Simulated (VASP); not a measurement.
# CsHfS2 (R3m) in VASP: single point with PBEsol

Aim: the single point of CsHfS2 with PBEsol.

Everything below comes from runs of VASP 6.6.1. Logs are shortened: lines on timing, memory, paths and dates and some standing lists are left out, and cuts for length are marked.

### 1 The cell of the first run

Symmetry: R3m, No. 160, trigonal system. The conventional cell has a = 3.977 Å, b = 3.977 Å, c = 21.880 Å, α = 90.00°, β = 90.00°, γ = 120.00°. Within 4.0 Å of Cs (site symmetry 3m) lie 6 S at 2.95 to 3.03 Å and 1 Hf at 3.70 Å and 6 Cs at 3.98 Å. Within 3.8 Å of Hf (site symmetry 3m) lie 6 S at 2.87 to 2.88 Å and 1 Cs at 3.70 Å. Within 4.2 Å of S (site symmetry 3m) lie 3 Hf at 2.87 Å and 3 Cs at 3.03 Å and 10 S at 3.83 to 4.16 Å. S (site symmetry 3m) has 3 Hf at 2.88 Å and 3 Cs at 2.95 Å and 10 S at 3.83 to 4.16 Å within 4.2 Å.

### 2 Single point, PBEsol (Li replaced by Cs, lengths x 1.136, strained)

INCAR

```
SYSTEM = CsHfS2
  PREC = Accurate
  ENCUT = 520
  EDIFF = 1E-6
  ISMEAR = 0
  SIGMA = 0.1
  LREAL = .FALSE.
  LASPH = .TRUE.
  NELM = 100
  ALGO = Normal
  ISIF = 2
  LWAVE = .FALSE.
  LCHARG = .FALSE.
  GGA = PS
  NBANDS = 24
```

KPOINTS

```
regular mesh
0
G
  12 12 12
  0 0 0
```

POSCAR

```
CsHfS2
1.0
    1.9886821925      1.1481661992      7.2933094918
   -1.9886821925      1.1481661992      7.2933094918
    0.0000000000     -2.2963323984      7.2933094918
Cs Hf S
1 1 2
Direct
    0.8330824400      0.8330824400      0.8330824400
    0.0021690700      0.0021690700      0.0021690700
    0.5898223600      0.5898223600      0.5898223600
    0.4149261300      0.4149261300      0.4149261300
```

Potentials or basis: VASP PAW PBE potentials, release 64 (Cs_sv, Hf_pv, S).

Launch:

```
> cat potpaw_PBE.64/Cs_sv/POTCAR potpaw_PBE.64/Hf_pv/POTCAR potpaw_PBE.64/S/POTCAR > POTCAR
> mpirun -np 1 vasp_std > vasp.out
```

OUTCAR:

```text
SYSTEM = CsHfS2
   PREC = Accurate
   ENCUT = 520
   EDIFF = 1E-6
   ISMEAR = 0
   LREAL = .FALSE.
   LASPH = .TRUE.
   NELM = 100
   ISIF = 2
   GGA = PS

 ion  position               nearest neighbor table
   1  0.833  0.833  0.833-   4 2.95   4 2.95   4 2.95
   2  0.002  0.002  0.002-   3 2.87   3 2.87   3 2.87   4 2.88   4 2.88   4 2.88
   3  0.590  0.590  0.590-   2 2.87   2 2.87   2 2.87
   4  0.415  0.415  0.415-   2 2.88   2 2.88   2 2.88   1 2.95   1 2.95   1 2.95

  LATTYP: Found a trigonal (rhomboedric) cell.
 ALAT       =     7.6462739833
 COS(alpha) =     0.8647114463

  Lattice vectors:

 A1 = (   1.9886821925,   1.1481661992,   7.2933094918)
 A2 = (  -1.9886821925,   1.1481661992,   7.2933094918)
 A3 = (   0.0000000000,  -2.2963323984,   7.2933094918)

Analysis of symmetry for initial positions (statically):
=====================================================================
 Subroutine PRICEL returns:
 Original cell was already a primitive cell.

 Routine SETGRP: Setting up the symmetry group for a
 trigonal (rhombohedral) supercell.

 Subroutine GETGRP returns: Found  6 space group operations
 (whereof  6 operations were pure point group operations)
 out of a pool of 12 trial point group operations.

The static configuration has the point symmetry C_3v.

Analysis of symmetry for dynamics (positions and initial velocities):
=====================================================================
 Subroutine PRICEL returns:
 Original cell was already a primitive cell.

 Routine SETGRP: Setting up the symmetry group for a
 trigonal (rhombohedral) supercell.

 Subroutine GETGRP returns: Found  6 space group operations
 (whereof  6 operations were pure point group operations)
 out of a pool of 12 trial point group operations.

The dynamic configuration has the point symmetry C_3v.

 Subroutine INISYM returns: Found  6 space group operations
 (whereof  6 operations are pure point group operations),
 and found     1 'primitive' translations

----------------------------------------------------------------------------------------

                                     Primitive cell

  volume of cell :      99.9185

  direct lattice vectors                    reciprocal lattice vectors
     1.988682193  1.148166199  7.293309492     0.251422777  0.145159008  0.045703989
    -1.988682193  1.148166199  7.293309492    -0.251422777  0.145159008  0.045703989
     0.000000000 -2.296332398  7.293309492     0.000000000 -0.290318016  0.045703989
[... 88 lines left out ...]
   EDIFF  = 0.1E-05   stopping-criterion for ELM
   LREAL  =      F    real-space projection
   EDIFFG = 0.1E-04   stopping-criterion for IOM
   NSW    =      0    number of steps for IOM
   IBRION =     -1    ionic relax: 0-MD 1-quasi-New 2-CG
   NFREE  =      0    steps in history (QN), initial steepest desc. (CG)
   ISIF   =      2    stress and relaxation
   ISYM   =      2    0-nonsym 1-usesym 2-fastsym
   POTIM  = 0.5000    time-step for ionic-motion
   TEBEG  =    0.0;   TEEND  =   0.0 temperature during run
   PSTRESS=    0.0 pullay stress
   NELECT =      31.0000    total number of electrons
   NUPDOWN=      -1.0000    fix difference up-down
   EMIN   =  10.00;   EMAX   =-10.00  energy-range for DOS
   EFERMI =   0.00;   METHOD = LEGACY
   ISMEAR =     0;   SIGMA  =   0.10  broadening in eV -4-tet -1-fermi 0-gaus
   EFERMI_NEDOS =   21; number of points for ismear=-14 and -15
   IALGO  =     38    algorithm
   IMIX   =      4    mixing-type and parameters
     AMIX     =   0.40;   BMIX     =  1.00
     AMIX_MAG =   1.60;   BMIX_MAG =  1.00
  volume/ion in A,a.u.               =      24.98       168.57
  Fermi-wavevector in a.u.,A,eV,Ry     =   1.108273  2.094332 16.711612  1.228269
  Thomas-Fermi vector in A             =   2.244798
   LORBIT       =      0    0 simple, 1 ext, 2 COOP (PROOUT), +10 PAW based schemes
   GGA     = PS    functional components
   LHFCALC =     F    Hartree Fock is set to
   AEXX    =    0.0000 exact exchange contribution
   IVDW    =     0    specifies the selected vdW correction
   LEPSILON=     F    determine dielectric tensor
   LRPA    =     F    only Hartree local field effects (RPA)
 non-spin polarized calculation
 Gauss-broadening in eV      SIGMA  =   0.10
  energy-cutoff  :      520.00
  volume of cell :       99.92
 maximum number of plane-waves:      2716
 NGX is ok and might be reduce to    60
   NGX = 29   NGY = 29   NGZ = 29

 number of electron      31.0000000 magnetization

 Free energy of the ion-electron system (eV)
  ---------------------------------------------------
  ext. energy  EPLUGINS =         0.00000000
  ---------------------------------------------------
  free energy    TOTEN  =       -23.62964183 eV

  energy without entropy =      -23.61764045  energy(sigma->0) =      -23.62364114

 E-fermi :   4.7371     XC(G=0): -10.0189

 val. band max:        4.7307141807   @ k =   0.3333   0.3333   0.1667
 cond. band min:       4.7395605134   @ k =  -0.3333   0.5000   0.1667
 fundamental gap:      0.0088463327
 Fermi energy:         4.7371084890

 k-point     1 :       0.0000    0.0000    0.0000
  band No.  band energies     occupation
      1     -27.7745      2.00000
      2     -27.7745      2.00000
      3     -27.7017      2.00000
      4     -17.1319      2.00000
      5      -8.7998      2.00000
      6      -8.5717      2.00000
[... 637 lines left out ...]
     23       9.0926      0.00000
     24      10.3283      0.00000

 [... further k-points ...]

------------------------ aborting loop because EDIFF is reached ----------------------------------------

  FORCE on cell =-STRESS in cart. coord.  units (eV):
  Direction    XX          YY          ZZ          XY          YZ          ZX
  --------------------------------------------------------------------------------------
  -------------------------------------------------------------------------------------
  Total       -3.8100804     -3.8100804     -0.3533623      0.0000000      0.0000000      0.0000000
  in kB      -61.0940172    -61.0940172     -5.6661063      0.0000000      0.0000000      0.0000000
  external PRESSURE =     -42.6180469 kB  Pullay stress =       0.0000000 kB

 VOLUME and BASIS-vectors are now :
 -----------------------------------------------------------------------------
  energy-cutoff  :      520.00
  volume of cell :       99.92
      direct lattice vectors                 reciprocal lattice vectors
     1.988682193  1.148166199  7.293309492     0.251422777  0.145159008  0.045703989
    -1.988682193  1.148166199  7.293309492    -0.251422777  0.145159008  0.045703989
     0.000000000 -2.296332398  7.293309492     0.000000000 -0.290318016  0.045703989

 POSITION                                       TOTAL-FORCE (eV/Angst)
 -----------------------------------------------------------------------------------
      0.00000      0.00000     18.22778         0.000000     -0.000000     -0.091309
      0.00000      0.00000      0.04746         0.000000     -0.000000      0.332435
      0.00000      0.00000     12.90527         0.000000      0.000000      4.191240
      0.00000      0.00000      9.07855         0.000000      0.000000     -4.432365
 -----------------------------------------------------------------------------------
    total drift:                               -0.000000      0.000000      0.000479

  FREE ENERGIE OF THE ION-ELECTRON SYSTEM (eV)
  ---------------------------------------------------
  free  energy   TOTEN  =       -23.6296418262 eV

  energy  without entropy=      -23.6176404533  energy(sigma->0) =      -23.62364114
```

OSZICAR:

```text
N       E                     dE             d eps       ncg     rms          rms(c)
DAV:   1     0.158653510352E+03    0.15865E+03   -0.14103E+04  9072   0.112E+03
DAV:   2    -0.148637783096E+02   -0.17352E+03   -0.16358E+03 12464   0.238E+02
DAV:   3    -0.265025583946E+02   -0.11639E+02   -0.11548E+02 12032   0.546E+01
DAV:   4    -0.266576572406E+02   -0.15510E+00   -0.15482E+00 10912   0.767E+00
DAV:   5    -0.266603813996E+02   -0.27242E-02   -0.27234E-02 12824   0.957E-01    0.220E+01
DAV:   6    -0.236803281576E+02    0.29801E+01   -0.58052E+00  9848   0.106E+01    0.215E+01
DAV:   7    -0.236625664339E+02    0.17762E-01   -0.59625E-01 11328   0.368E+00    0.163E+01
DAV:   8    -0.236398998574E+02    0.22667E-01   -0.20330E-01 11416   0.220E+00    0.402E+00
DAV:   9    -0.236298387765E+02    0.10061E-01   -0.44143E-02 11496   0.994E-01    0.586E-01
DAV:  10    -0.236295827572E+02    0.25602E-03   -0.31281E-03 11448   0.259E-01    0.304E-01
DAV:  11    -0.236296264106E+02   -0.43653E-04   -0.23231E-04 11880   0.778E-02    0.168E-01
DAV:  12    -0.236296419853E+02   -0.15575E-04   -0.12045E-04 12056   0.583E-02    0.376E-02
DAV:  13    -0.236296405862E+02    0.13991E-05   -0.96955E-06 11792   0.171E-02    0.322E-02
DAV:  14    -0.236296418592E+02   -0.12730E-05   -0.38395E-06 11008   0.980E-03    0.926E-03
DAV:  15    -0.236296418262E+02    0.32964E-07   -0.29347E-07  8248   0.300E-03
   1 F= -.23629642E+02 E0= -.23623641E+02  d E =-.120014E-01
```

stdout:

```text
POSCAR found type information on POSCAR CsHfS
 POSCAR found :  3 types and       4 ions
 scaLAPACK will be used
 -----------------------------------------------------------------------------
|                                                                             |
|                                                                             |
|     You enforced a specific xc type in the INCAR file but a different       |
|     I HOPE YOU KNOW WHAT YOU ARE DOING!                                     |
|                                                                             |
 -----------------------------------------------------------------------------

 LDA part: xc-table for (Slater+PW92), standard interpolation
 POSCAR, INCAR and KPOINTS ok, starting setup
 FFT: planning ... GRIDC
 FFT: planning ... GRID_SOFT
 FFT: planning ... GRID
 WAVECAR not read
 entering main loop
```

Run time: 18 min. Hardware: 1 thread of AMD EPYC 9R45 (Zen 5), shared host; peak memory 0.75 GiB.

What came out:

```
Free energy            : -23.6296 eV
Pressure               : -4.3 GPa
Largest force          : 4.432 eV/Å
Band gap on the k mesh : zero (an odd number of electrons rules out a gap without spin polarisation)
```

Forces in eV/Å, atoms in the order of the input:
```
Cs   0.000  0.000 -0.091
Hf   0.000  0.000  0.332
S    0.000  0.000  4.191
S    0.000  0.000 -4.432
```

Levels at points of the mesh, in eV from the Fermi level:
```
           k point  band 13  band 14  band 15  band 16  band 17  band 18  band 19  band 20
(0.00, 0.00, 0.00)    -2.28    -2.28    -1.95    -0.24     0.50     0.50     1.55     2.02
(0.50, 0.00, 0.00)    -3.15    -3.03    -2.74    -0.42     1.90     1.95     2.22     2.84
(0.50, 0.50, 0.00)    -3.56    -2.89    -2.38    -0.85     1.89     1.96     2.40     2.53
(0.50, 0.50, 0.50)    -3.30    -2.37    -2.37     0.34     0.43     0.43     1.74     1.74
```

Caveat: the cell differs from its parent crystal (Li replaced by Cs, lengths x 1.136, strained); the stress differs along the axes, from -6 to -1 GPa; the PAW data sets were made with another functional, which shifts forces and pressure a little; spin-orbit coupling is left out, which moves the levels of the heavy elements.
